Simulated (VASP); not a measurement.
# TiSeS (P3m1) in VASP: single point with r2SCAN

Aim: the single point of TiSeS with r2SCAN.

All numbers are computed with VASP 6.6.1; they aren't measurements. Logs are shortened: lines on timing, memory, paths and dates and some standing lists are left out, and cuts for length are marked.

### Step 1. The cell of the first run

The structure is trigonal, space group P3m1 (No. 156). The conventional cell has a = 3.488 Å, b = 3.488 Å, c = 6.182 Å, α = 90.00°, β = 90.00°, γ = 120.00°. Ti (site symmetry 3m) has 3 S at 2.41 Å and 3 Se at 2.57 Å within 3.2 Å. Within 3.6 Å of Se (site symmetry 3m) lie 3 Ti at 2.57 Å and 6 Se at 3.49 Å and 3 S at 3.55 Å. Within 3.2 Å of S (site symmetry 3m) lie 3 Ti at 2.41 Å.

### Step 2. Single point, r2SCAN

POSCAR reads:

```
TiSeS
1.0
    3.4882680000      0.0000000000      0.0000000000
   -1.7441340000      3.0209287032      0.0000000000
    0.0000000000      0.0000000000      6.1818940000
Ti Se S
1 1 1
Direct
    0.3333330000      0.6666670000      0.9859770000
    0.6666670000      0.3333330000      0.2432110000
    0.0000000000      0.0000000000      0.7708140000
```

INCAR.step1 reads:

```
SYSTEM = TiSeS
PREC = Accurate
ENCUT = 550
ISMEAR = -1
SIGMA = 0.1
LREAL = .FALSE.
LASPH = .TRUE.
NELM = 120
NBANDS = 19
GGA = PE
ALGO = Normal
EDIFF = 1E-5
LWAVE = .TRUE.
LCHARG = .FALSE.
GGA_COMPAT = .FALSE.
```

INCAR.step2 reads:

```
SYSTEM = TiSeS
PREC = Accurate
ENCUT = 550
EDIFF = 1E-6
ISMEAR = -1
SIGMA = 0.1
LREAL = .FALSE.
LASPH = .TRUE.
NELM = 120
ALGO = Normal
ISIF = 2
LWAVE = .FALSE.
LCHARG = .FALSE.
METAGGA = R2SCAN
LMIXTAU = .TRUE.
NBANDS = 19
ISTART = 1
GGA_COMPAT = .FALSE.
```

KPOINTS reads:

```
regular mesh
0
G
  5 5 3
  0 0 0
```

Potentials or basis: VASP PAW PBE potentials, release 64 (Ti_sv, Se, S).

Started as:

```console
> cat potpaw_PBE.64/Ti_sv/POTCAR potpaw_PBE.64/Se/POTCAR potpaw_PBE.64/S/POTCAR > POTCAR
> cp INCAR.step1 INCAR
> mpirun -np 1 vasp_std > vasp.out
> cp INCAR.step2 INCAR
> mpirun -np 1 vasp_std > vasp.out
```

OUTCAR:

```text
SYSTEM = TiSeS
   PREC = Accurate
   ENCUT = 550
   EDIFF = 1E-6
   ISMEAR = -1
   LREAL = .FALSE.
   LASPH = .TRUE.
   NELM = 120
   ISIF = 2
   METAGGA = R2SCAN
   ISTART = 1

 ion  position               nearest neighbor table
   1  0.333  0.667  0.986-   3 2.41   3 2.41   3 2.41   2 2.57   2 2.57   2 2.57
   2  0.667  0.333  0.243-   1 2.57   1 2.57   1 2.57
   3  0.000  0.000  0.771-   1 2.41   1 2.41   1 2.41

  LATTYP: Found a hexagonal cell.
 ALAT       =     3.4882680000
 C/A-ratio  =     1.7721958290

  Lattice vectors:

 A1 = (   3.4882680000,   0.0000000000,   0.0000000000)
 A2 = (  -1.7441340000,   3.0209287032,   0.0000000000)
 A3 = (   0.0000000000,   0.0000000000,   6.1818940000)

Analysis of symmetry for initial positions (statically):
=====================================================================
 Subroutine PRICEL returns:
 Original cell was already a primitive cell.

 Routine SETGRP: Setting up the symmetry group for a
 hexagonal supercell.

 Subroutine GETGRP returns: Found  6 space group operations
 (whereof  6 operations were pure point group operations)
 out of a pool of 24 trial point group operations.

The static configuration has the point symmetry C_3v.

Analysis of symmetry for dynamics (positions and initial velocities):
=====================================================================
 Subroutine PRICEL returns:
 Original cell was already a primitive cell.

 Routine SETGRP: Setting up the symmetry group for a
 hexagonal supercell.

 Subroutine GETGRP returns: Found  6 space group operations
 (whereof  6 operations were pure point group operations)
 out of a pool of 24 trial point group operations.

The dynamic configuration has the point symmetry C_3v.

 Subroutine INISYM returns: Found  6 space group operations
 (whereof  6 operations are pure point group operations),
 and found     1 'primitive' translations

----------------------------------------------------------------------------------------

                                     Primitive cell

  volume of cell :      65.1436

  direct lattice vectors                    reciprocal lattice vectors
     3.488268000  0.000000000  0.000000000     0.286675221  0.165512016  0.000000000
[... 70 lines left out ...]
   LNONCOLLINEAR =      F non collinear calculations
   LSORBIT =      F    spin-orbit coupling
   LASPH  =      T    aspherical Exc in radial PAW
   ENCUT  =  550.0 eV  40.42 Ry    6.36 a.u.   6.67  6.67 11.82*2*pi/ulx,y,z
   NELM   =    120;   NELMIN=  2; NELMDL=  0     # of ELM steps
   EDIFF  = 0.1E-05   stopping-criterion for ELM
   LREAL  =      F    real-space projection
   EDIFFG = 0.1E-04   stopping-criterion for IOM
   NSW    =      0    number of steps for IOM
   IBRION =     -1    ionic relax: 0-MD 1-quasi-New 2-CG
   NFREE  =      0    steps in history (QN), initial steepest desc. (CG)
   ISIF   =      2    stress and relaxation
   ISYM   =      2    0-nonsym 1-usesym 2-fastsym
   POTIM  = 0.5000    time-step for ionic-motion
   TEBEG  =    0.0;   TEEND  =   0.0 temperature during run
   PSTRESS=    0.0 pullay stress
   NELECT =      24.0000    total number of electrons
   NUPDOWN=      -1.0000    fix difference up-down
   EMIN   =  10.00;   EMAX   =-10.00  energy-range for DOS
   EFERMI =   0.00;   METHOD = LEGACY
   ISMEAR =    -1;   SIGMA  =   0.10  broadening in eV -4-tet -1-fermi 0-gaus
   EFERMI_NEDOS =   21; number of points for ismear=-14 and -15
   IALGO  =     38    algorithm
   IMIX   =      4    mixing-type and parameters
     AMIX     =   0.40;   BMIX     =  1.00
     AMIX_MAG =   1.60;   BMIX_MAG =  1.00
  volume/ion in A,a.u.               =      21.71       146.54
  Fermi-wavevector in a.u.,A,eV,Ry     =   1.173603  2.217788 18.739909  1.377344
  Thomas-Fermi vector in A             =   2.310014
   LORBIT       =      0    0 simple, 1 ext, 2 COOP (PROOUT), +10 PAW based schemes
   METAGGA = R2SCAN    functional components
   LHFCALC =     F    Hartree Fock is set to
   AEXX    =    0.0000 exact exchange contribution
   IVDW    =     0    specifies the selected vdW correction
   LEPSILON=     F    determine dielectric tensor
   LRPA    =     F    only Hartree local field effects (RPA)
 non-spin polarized calculation
  energy-cutoff  :      550.00
  volume of cell :       65.14
 maximum number of plane-waves:      1943
 NGX is ok and might be reduce to    28
   NGX = 13   NGY = 13   NGZ = 23

 number of electron      23.9999997 magnetization

 Free energy of the ion-electron system (eV)
  ---------------------------------------------------
  ext. energy  EPLUGINS =         0.00000000
  ---------------------------------------------------
  free energy    TOTEN  =       -39.46168590 eV

  energy without entropy =      -39.42541893  energy(sigma->0) =      -39.44355241

 E-fermi :   4.4791     XC(G=0): -10.1665

 val. band max:        3.7882232857   @ k =   0.0000   0.0000   0.0000
 cond. band min:       4.5064962736   @ k =   0.0000   0.0000   0.3333
 fundamental gap:      0.7182729878
 Fermi energy:         4.4790709802

 k-point     1 :       0.0000    0.0000    0.0000
  band No.  band energies     occupation
      1     -55.7932      2.00000
      2     -30.9666      2.00000
      3     -30.9460      2.00000
      4     -30.9460      2.00000
      5     -10.0604      2.00000
      6      -8.6633      2.00000
[... 241 lines left out ...]
      6      -8.2188      2.00000
[... 11 lines left out ...]
     18      11.3564      0.00000
     19      12.4706      0.00000

------------------------ aborting loop because EDIFF is reached ----------------------------------------

  FORCE on cell =-STRESS in cart. coord.  units (eV):
  Direction    XX          YY          ZZ          XY          YZ          ZX
  --------------------------------------------------------------------------------------
  -------------------------------------------------------------------------------------
  Total        0.0671905      0.0671905      0.2035217      0.0000000      0.0000000      0.0000000
  in kB        1.6525188      1.6525188      5.0055215      0.0000000      0.0000000      0.0000000
  external PRESSURE =       2.7701864 kB  Pullay stress =       0.0000000 kB

 VOLUME and BASIS-vectors are now :
 -----------------------------------------------------------------------------
  energy-cutoff  :      550.00
  volume of cell :       65.14
      direct lattice vectors                 reciprocal lattice vectors
     3.488268000  0.000000000  0.000000000     0.286675221  0.165512016  0.000000000
    -1.744134000  3.020928703  0.000000000     0.000000000  0.331024032  0.000000000
     0.000000000  0.000000000  6.181894000     0.000000000  0.000000000  0.161762722

 POSITION                                       TOTAL-FORCE (eV/Angst)
 -----------------------------------------------------------------------------------
     -0.00000      2.01395      6.09521         0.000000      0.000000     -0.027917
      1.74414      1.00698      1.50350        -0.000000     -0.000000      0.087062
      0.00000      0.00000      4.76509        -0.000000     -0.000000     -0.059145
 -----------------------------------------------------------------------------------
    total drift:                                0.002680     -0.001547     -0.000848

  FREE ENERGIE OF THE ION-ELECTRON SYSTEM (eV)
  ---------------------------------------------------
  free  energy   TOTEN  =       -39.4616858970 eV

  energy  without entropy=      -39.4254189317  energy(sigma->0) =      -39.44355241
```

OSZICAR.step1:

```text
N       E                     dE             d eps       ncg     rms          rms(c)
DAV:   1     0.222605549768E+03    0.22261E+03   -0.12151E+04   456   0.131E+03
DAV:   2     0.402950818444E+01   -0.21858E+03   -0.21099E+03   472   0.346E+02
DAV:   3    -0.212696238999E+02   -0.25299E+02   -0.24721E+02   748   0.104E+02
DAV:   4    -0.224881143761E+02   -0.12185E+01   -0.12145E+01   583   0.217E+01
DAV:   5    -0.225573719887E+02   -0.69258E-01   -0.69244E-01   662   0.441E+00    0.134E+01
DAV:   6    -0.204961943544E+02    0.20612E+01   -0.31752E+01   503   0.431E+01    0.114E+01
DAV:   7    -0.193807877525E+02    0.11154E+01   -0.20677E+01   545   0.309E+01    0.569E+00
DAV:   8    -0.191174079447E+02    0.26338E+00   -0.29588E+00   506   0.131E+01    0.233E+00
DAV:   9    -0.190710303735E+02    0.46378E-01   -0.29658E-01   538   0.413E+00    0.716E-01
DAV:  10    -0.190697223848E+02    0.13080E-02   -0.21952E-02   559   0.112E+00    0.299E-01
DAV:  11    -0.190703645166E+02   -0.64213E-03   -0.40086E-03   578   0.467E-01    0.210E-01
DAV:  12    -0.190698357702E+02    0.52875E-03   -0.23967E-03   569   0.355E-01    0.499E-02
DAV:  13    -0.190698879377E+02   -0.52167E-04   -0.16319E-04   510   0.107E-01    0.387E-02
DAV:  14    -0.190698642488E+02    0.23689E-04   -0.17596E-04   572   0.979E-02    0.118E-02
DAV:  15    -0.190698648493E+02   -0.60046E-06   -0.72928E-06   309   0.244E-02
   1 F= -.19069865E+02 E0= -.19051114E+02  d E =-.375022E-01
```

It took 2.3 min on 1 thread of Intel Xeon 8259CL, shared host; peak memory 0.2 GiB.

Results:

| Quantity | Value |
| --- | --- |
| Free energy | -39.4617 eV |
| Pressure | 0.3 GPa |
| Largest force | 0.087 eV/Å |
| Band gap on the k mesh | zero (bands 12 and 13 overlap by 0.03 eV) |

Forces in eV/Å, atoms in the order of the input:
```
Ti   0.000  0.000 -0.028
Se   0.000  0.000  0.087
S    0.000  0.000 -0.059
```

Stress tensor (GPa, compression positive):
```
0.17 0.00 0.00
0.00 0.17 0.00
0.00 0.00 0.50
```

Caveat: the k points lie up to 0.42 Å⁻¹ apart; the PAW data sets were made with another functional, which shifts forces and pressure a little.
